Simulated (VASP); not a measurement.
# LaMnSi2 (Cmcm) in VASP: single point with PBEsol

Aim: the single point of LaMnSi2 with PBEsol.

Everything below comes from runs of VASP 6.6.1. Logs are shortened: lines on timing, memory, paths and dates and some standing lists are left out, and cuts for length are marked.

### Step 1. The cell of the first run

The structure is orthorhombic, space group Cmcm (No. 63). The conventional cell has a = 4.205 Å, b = 17.739 Å, c = 4.087 Å, α = 90.00°, β = 90.00°, γ = 90.00°. Within 4.3 Å of La (site symmetry m2m) lie 11 Si at 3.12 to 3.74 Å and 4 Mn at 3.29 to 3.31 Å and 6 La at 4.09 to 4.25 Å. Mn (site symmetry m2m) has 4 Si at 2.34 to 2.43 Å and 4 Mn at 2.93 Å within 3.1 Å. Within 3.4 Å of Si (site symmetry m2m) lie 3 Si at 2.47 to 2.59 Å and 6 La at 3.12 to 3.39 Å. Si (site symmetry m2m) has 4 Mn at 2.34 to 2.43 Å and 1 Si at 2.47 Å within 3.1 Å.

### Step 2. Single point, PBEsol, collinear spin, ferromagnetic start

The input, INCAR:

```
SYSTEM = LaMnSi2
  PREC = Accurate
  ENCUT = 500
  EDIFF = 1E-6
  ISMEAR = 0
  SIGMA = 0.1
  LREAL = .FALSE.
  LASPH = .TRUE.
  NELM = 200
  ALGO = Normal
  ISIF = 2
  LWAVE = .FALSE.
  LCHARG = .FALSE.
  ISPIN = 2
  MAGMOM = 0 0 3.5 3.5 0 0 0 0
  LORBIT = 11
  LMAXMIX = 6
  GGA = PS
  NBANDS = 46
  GGA_COMPAT = .FALSE.
```

The input, KPOINTS:

```
regular mesh
0
G
  4 4 4
  0 0 0
```

The input, POSCAR:

```
LaMnSi2
1.0
    2.1024618600     -8.8693690600      0.0000000000
    2.1024618600      8.8693690600      0.0000000000
    0.0000000000      0.0000000000      4.0865317000
La Mn Si
2 2 4
Direct
    0.8948000000      0.1052000000      0.7500000000
    0.1052000000      0.8948000000      0.2500000000
    0.2522000000      0.7478000000      0.7500000000
    0.7478000000      0.2522000000      0.2500000000
    0.5450000000      0.4550000000      0.7500000000
    0.4550000000      0.5450000000      0.2500000000
    0.6840000000      0.3160000000      0.7500000000
    0.3160000000      0.6840000000      0.2500000000
```

Potentials or basis: VASP PAW PBE potentials, release 64 (La, Mn_pv, Si).

Command:

```bash
$ cat potpaw_PBE.64/La/POTCAR potpaw_PBE.64/Mn_pv/POTCAR potpaw_PBE.64/Si/POTCAR > POTCAR
$ mpirun -np 1 vasp_std > vasp.out
```

OUTCAR:

```text
SYSTEM = LaMnSi2
   PREC = Accurate
   ENCUT = 500
   EDIFF = 1E-6
   ISMEAR = 0
   LREAL = .FALSE.
   LASPH = .TRUE.
   NELM = 200
   ISIF = 2
   ISPIN = 2
   LORBIT = 11
   GGA = PS

 ion  position               nearest neighbor table
   1  0.895  0.105  0.750-   6 3.12   6 3.12   6 3.12   6 3.12   8 3.25   8 3.25   8 3.25   8 3.25
                             3 3.29   3 3.29   4 3.31   4 3.31   5 3.39   5 3.39
   2  0.105  0.895  0.250-   5 3.12   5 3.12   5 3.12   5 3.12   7 3.25   7 3.25   7 3.25   7 3.25
                             4 3.29   4 3.29   3 3.31   3 3.31   6 3.39   6 3.39
   3  0.252  0.748  0.750-   8 2.34   8 2.34   7 2.43   7 2.43   4 2.93   4 2.93   4 2.93   4 2.93
                             1 3.29   1 3.29   2 3.31   2 3.31
   4  0.748  0.252  0.250-   7 2.34   7 2.34   8 2.43   8 2.43   3 2.93   3 2.93   3 2.93   3 2.93
                             2 3.29   2 3.29   1 3.31   1 3.31
   5  0.545  0.455  0.750-   7 2.47   6 2.59   6 2.59   2 3.12   2 3.12   2 3.12   2 3.12   1 3.39
                             1 3.39
   6  0.455  0.545  0.250-   8 2.47   5 2.59   5 2.59   1 3.12   1 3.12   1 3.12   1 3.12   2 3.39
                             2 3.39
   7  0.684  0.316  0.750-   4 2.34   4 2.34   3 2.43   3 2.43   5 2.47   2 3.25   2 3.25   2 3.25
                             2 3.25
   8  0.316  0.684  0.250-   3 2.34   3 2.34   4 2.43   4 2.43   6 2.47   1 3.25   1 3.25   1 3.25
                             1 3.25

  LATTYP: Found a base centered orthorhombic cell.
 ALAT       =     4.2049237200
 B/A-ratio  =     4.2185635938
 C/A-ratio  =     0.9718444310

  Lattice vectors:

 A1 = (   2.1024618600,  -8.8693690600,   0.0000000000)
 A2 = (   2.1024618600,   8.8693690600,   0.0000000000)
 A3 = (   0.0000000000,   0.0000000000,   4.0865317000)

Analysis of symmetry for initial positions (statically):
=====================================================================
 Subroutine PRICEL returns:
 Original cell was already a primitive cell.

 Routine SETGRP: Setting up the symmetry group for a
 base centered orthorhombic supercell.

 Subroutine GETGRP returns: Found  8 space group operations
 (whereof  4 operations were pure point group operations)
 out of a pool of  8 trial point group operations.

The static configuration has the point symmetry C_2h.
 The point group associated with its full space group is D_2h.

Analysis of symmetry for dynamics (positions and initial velocities):
=====================================================================
 Subroutine PRICEL returns:
 Original cell was already a primitive cell.

 Routine SETGRP: Setting up the symmetry group for a
 base centered orthorhombic supercell.

 Subroutine GETGRP returns: Found  8 space group operations
 (whereof  4 operations were pure point group operations)
 out of a pool of  8 trial point group operations.

The dynamic configuration has the point symmetry C_2h.
 The point group associated with its full space group is D_2h.

Analysis of structural, dynamic, and magnetic symmetry:
=====================================================================
 Subroutine PRICEL returns:
 Original cell was already a primitive cell.

 Routine SETGRP: Setting up the symmetry group for a
 base centered orthorhombic supercell.

 Subroutine GETGRP returns: Found  8 space group operations
 (whereof  4 operations were pure point group operations)
 out of a pool of  8 trial point group operations.

The overall configuration has the point symmetry C_2h.
 The point group associated with its full space group is D_2h.

 Subroutine INISYM returns: Found  8 space group operations
 (whereof  4 operations are pure point group operations),
 and found     1 'primitive' translations

----------------------------------------------------------------------------------------

                                     Primitive cell

  volume of cell :     152.4073

  direct lattice vectors                    reciprocal lattice vectors
[... 80 lines left out ...]
   dimension x,y,z NGX =    70 NGY =   70 NGZ =   30
   dimension x,y,z NGXF=   140 NGYF=  140 NGZF=   60
   ions per type =               2   2   4
   NGX,Y,Z   is equivalent  to a cutoff of  12.77, 12.77, 12.20 a.u.
   NGXF,Y,Z  is equivalent  to a cutoff of  25.53, 25.53, 24.41 a.u.
 SYSTEM =  LaMnSi2
   PREC   = accura    normal or accurate (medium, high low for compatibility)
   ISTART =      0    job   : 0-new  1-cont  2-samecut
   ICHARG =      2    charge: 1-file 2-atom 10-const
   ISPIN  =      2    spin polarized calculation?
   LNONCOLLINEAR =      F non collinear calculations
   LSORBIT =      F    spin-orbit coupling
   LASPH  =      T    aspherical Exc in radial PAW
   ENCUT  =  500.0 eV  36.75 Ry    6.06 a.u.  16.62 16.62  7.45*2*pi/ulx,y,z
   NELM   =    200;   NELMIN=  2; NELMDL= -5     # of ELM steps
   EDIFF  = 0.1E-05   stopping-criterion for ELM
   LREAL  =      F    real-space projection
   EDIFFG = 0.1E-04   stopping-criterion for IOM
   NSW    =      0    number of steps for IOM
   IBRION =     -1    ionic relax: 0-MD 1-quasi-New 2-CG
   NFREE  =      0    steps in history (QN), initial steepest desc. (CG)
   ISIF   =      2    stress and relaxation
   ISYM   =      2    0-nonsym 1-usesym 2-fastsym
   POTIM  = 0.5000    time-step for ionic-motion
   TEBEG  =    0.0;   TEEND  =   0.0 temperature during run
   PSTRESS=    0.0 pullay stress
   NELECT =      64.0000    total number of electrons
   NUPDOWN=      -1.0000    fix difference up-down
   EMIN   =  10.00;   EMAX   =-10.00  energy-range for DOS
   EFERMI =   0.00;   METHOD = LEGACY
   ISMEAR =     0;   SIGMA  =   0.10  broadening in eV -4-tet -1-fermi 0-gaus
   EFERMI_NEDOS =   21; number of points for ismear=-14 and -15
   IALGO  =     38    algorithm
   IMIX   =      4    mixing-type and parameters
     AMIX     =   0.40;   BMIX     =  1.00
     AMIX_MAG =   1.60;   BMIX_MAG =  1.00
  volume/ion in A,a.u.               =      19.05       128.56
  Fermi-wavevector in a.u.,A,eV,Ry     =   1.225932  2.316675 20.448310  1.502908
  Thomas-Fermi vector in A             =   2.360951
   LORBIT       =     11    0 simple, 1 ext, 2 COOP (PROOUT), +10 PAW based schemes
   GGA     = PS    functional components
   LHFCALC =     F    Hartree Fock is set to
   AEXX    =    0.0000 exact exchange contribution
   IVDW    =     0    specifies the selected vdW correction
   LEPSILON=     F    determine dielectric tensor
   LRPA    =     F    only Hartree local field effects (RPA)
 spin polarized calculation
 Gauss-broadening in eV      SIGMA  =   0.10
  energy-cutoff  :      500.00
  volume of cell :      152.41
 maximum number of plane-waves:      3920
 NGX is ok and might be reduce to    70
   NGX = 33   NGY = 33   NGZ = 15

 number of electron      64.0000008 magnetization       3.4384691

 Free energy of the ion-electron system (eV)
  ---------------------------------------------------
  ext. energy  EPLUGINS =         0.00000000
  ---------------------------------------------------
  free energy    TOTEN  =       -57.84616304 eV

  energy without entropy =      -57.82413573  energy(sigma->0) =      -57.83514938

 E-fermi :   8.5690     XC(G=0): -10.9740

 val. band max:        8.5648933799   @ k =   0.0000   0.0000   0.2500
 cond. band min:       8.5938690452   @ k =   0.2500   0.2500   0.0000
 fundamental gap:      0.0289756653
 Fermi energy:         8.5690283847

 spin component 1

 k-point     1 :       0.0000    0.0000    0.0000
  band No.  band energies     occupation
      1     -40.0378      1.00000
      2     -39.9800      1.00000
      3     -39.9692      1.00000
      4     -39.9157      1.00000
      5     -39.8187      1.00000
      6     -39.8039      1.00000
[... 976 lines left out ...]
     43      11.3171      0.00000
     44      11.3183      0.00000
 Fermi energy:         8.5690283847

 spin component 2

 k-point     1 :       0.0000    0.0000    0.0000
  band No.  band energies     occupation
      1     -38.1958      1.00000
      2     -38.1426      1.00000
      3     -38.1250      1.00000
      4     -38.0667      1.00000
      5     -37.9239      1.00000
      6     -37.9073      1.00000
[... 976 lines left out ...]
     43      11.3244      0.00000
     44      11.3253      0.00000
 [bands above 44 left out]

------------------------ aborting loop because EDIFF is reached ----------------------------------------

  FORCE on cell =-STRESS in cart. coord.  units (eV):
  Direction    XX          YY          ZZ          XY          YZ          ZX
  --------------------------------------------------------------------------------------
  -------------------------------------------------------------------------------------
  Total       -5.5017244     -4.3053770     -5.3921614      0.0000000     -0.0000000      0.0000000
  in kB      -57.8367253    -45.2601564    -56.6849468      0.0000000     -0.0000000      0.0000000
  external PRESSURE =     -53.2606095 kB  Pullay stress =       0.0000000 kB

 VOLUME and BASIS-vectors are now :
 -----------------------------------------------------------------------------
  energy-cutoff  :      500.00
  volume of cell :      152.41
      direct lattice vectors                 reciprocal lattice vectors
     2.102461860 -8.869369060  0.000000000     0.237816442 -0.056373796  0.000000000
     2.102461860  8.869369060  0.000000000     0.237816442  0.056373796  0.000000000
     0.000000000  0.000000000  4.086531700     0.000000000  0.000000000  0.244706287

 POSITION                                       TOTAL-FORCE (eV/Angst)
 -----------------------------------------------------------------------------------
      2.10246     -7.00325      3.06490         0.000000     -0.222564      0.000000
      2.10246      7.00325      1.02163         0.000000      0.222564      0.000000
      2.10246      4.39566      3.06490         0.000000      0.494661     -0.000000
      2.10246     -4.39566      1.02163         0.000000     -0.494661     -0.000000
      2.10246     -0.79824      3.06490         0.000000      1.394205      0.000000
      2.10246      0.79824      1.02163         0.000000     -1.394205      0.000000
      2.10246     -3.26393      3.06490         0.000000     -0.090231      0.000000
      2.10246      3.26393      1.02163         0.000000      0.090231      0.000000
 -----------------------------------------------------------------------------------
    total drift:                               -0.000000     -0.000000      0.000000

  FREE ENERGIE OF THE ION-ELECTRON SYSTEM (eV)
  ---------------------------------------------------
  free  energy   TOTEN  =       -57.8461630374 eV

  energy  without entropy=      -57.8241357309  energy(sigma->0) =      -57.83514938

 total charge

# of ion       s       p       d       f       tot
--------------------------------------------------
    1        2.033   5.628   0.782   0.132   8.575
    2        2.033   5.628   0.782   0.132   8.575
    3        0.326   6.306   5.151   0.000  11.782
    4        0.326   6.306   5.151   0.000  11.782
    5        0.772   0.858   0.000   0.000   1.629
    6        0.772   0.858   0.000   0.000   1.629
    7        0.766   0.909   0.000   0.000   1.675
    8        0.766   0.909   0.000   0.000   1.675
--------------------------------------------------
tot          7.793  27.400  11.866   0.264  47.323

 magnetization (x)

# of ion       s       p       d       f       tot
--------------------------------------------------
    1       -0.003   0.002  -0.006  -0.006  -0.012
    2       -0.003   0.002  -0.006  -0.006  -0.012
    3        0.008   0.015   1.770   0.000   1.793
    4        0.008   0.015   1.770   0.000   1.793
    5       -0.005  -0.001   0.000   0.000  -0.005
    6       -0.005  -0.001   0.000   0.000  -0.005
    7       -0.013  -0.058   0.000   0.000  -0.072
    8       -0.013  -0.058   0.000   0.000  -0.072
--------------------------------------------------
tot         -0.025  -0.083   3.528  -0.013   3.407
```

It took 24 min on 1 thread of Intel Xeon 8259CL, shared host; peak memory 0.63 GiB.

What came out:

- Free energy: -57.8462 eV
- Pressure: -5.3 GPa
- Largest force: 1.394 eV/Å
- Net moment: 3.44 μB per cell
- Site moments: La -0.01; Mn +1.79; Si -0.01, -0.07 (each value once) μB
- Valence electrons inside the program's atomic spheres: La 8.57; Mn 11.78; Si 1.63, 1.68 (each value once)

Forces in eV/Å, atoms in the order of the input:
```
La   0.000 -0.223  0.000
La   0.000  0.223  0.000
Mn   0.000  0.495  0.000
Mn   0.000 -0.495  0.000
Si   0.000  1.394  0.000
Si   0.000 -1.394  0.000
Si   0.000 -0.090  0.000
Si   0.000  0.090  0.000
```

Stress tensor (GPa, compression positive):
```
-5.78  0.00  0.00
 0.00 -4.53  0.00
 0.00  0.00 -5.67
```

Caveat: the k points lie up to 0.38 Å⁻¹ apart; the PAW data sets were made with another functional, which shifts forces and pressure a little; spin-orbit coupling is left out, which moves the levels of the heavy elements.
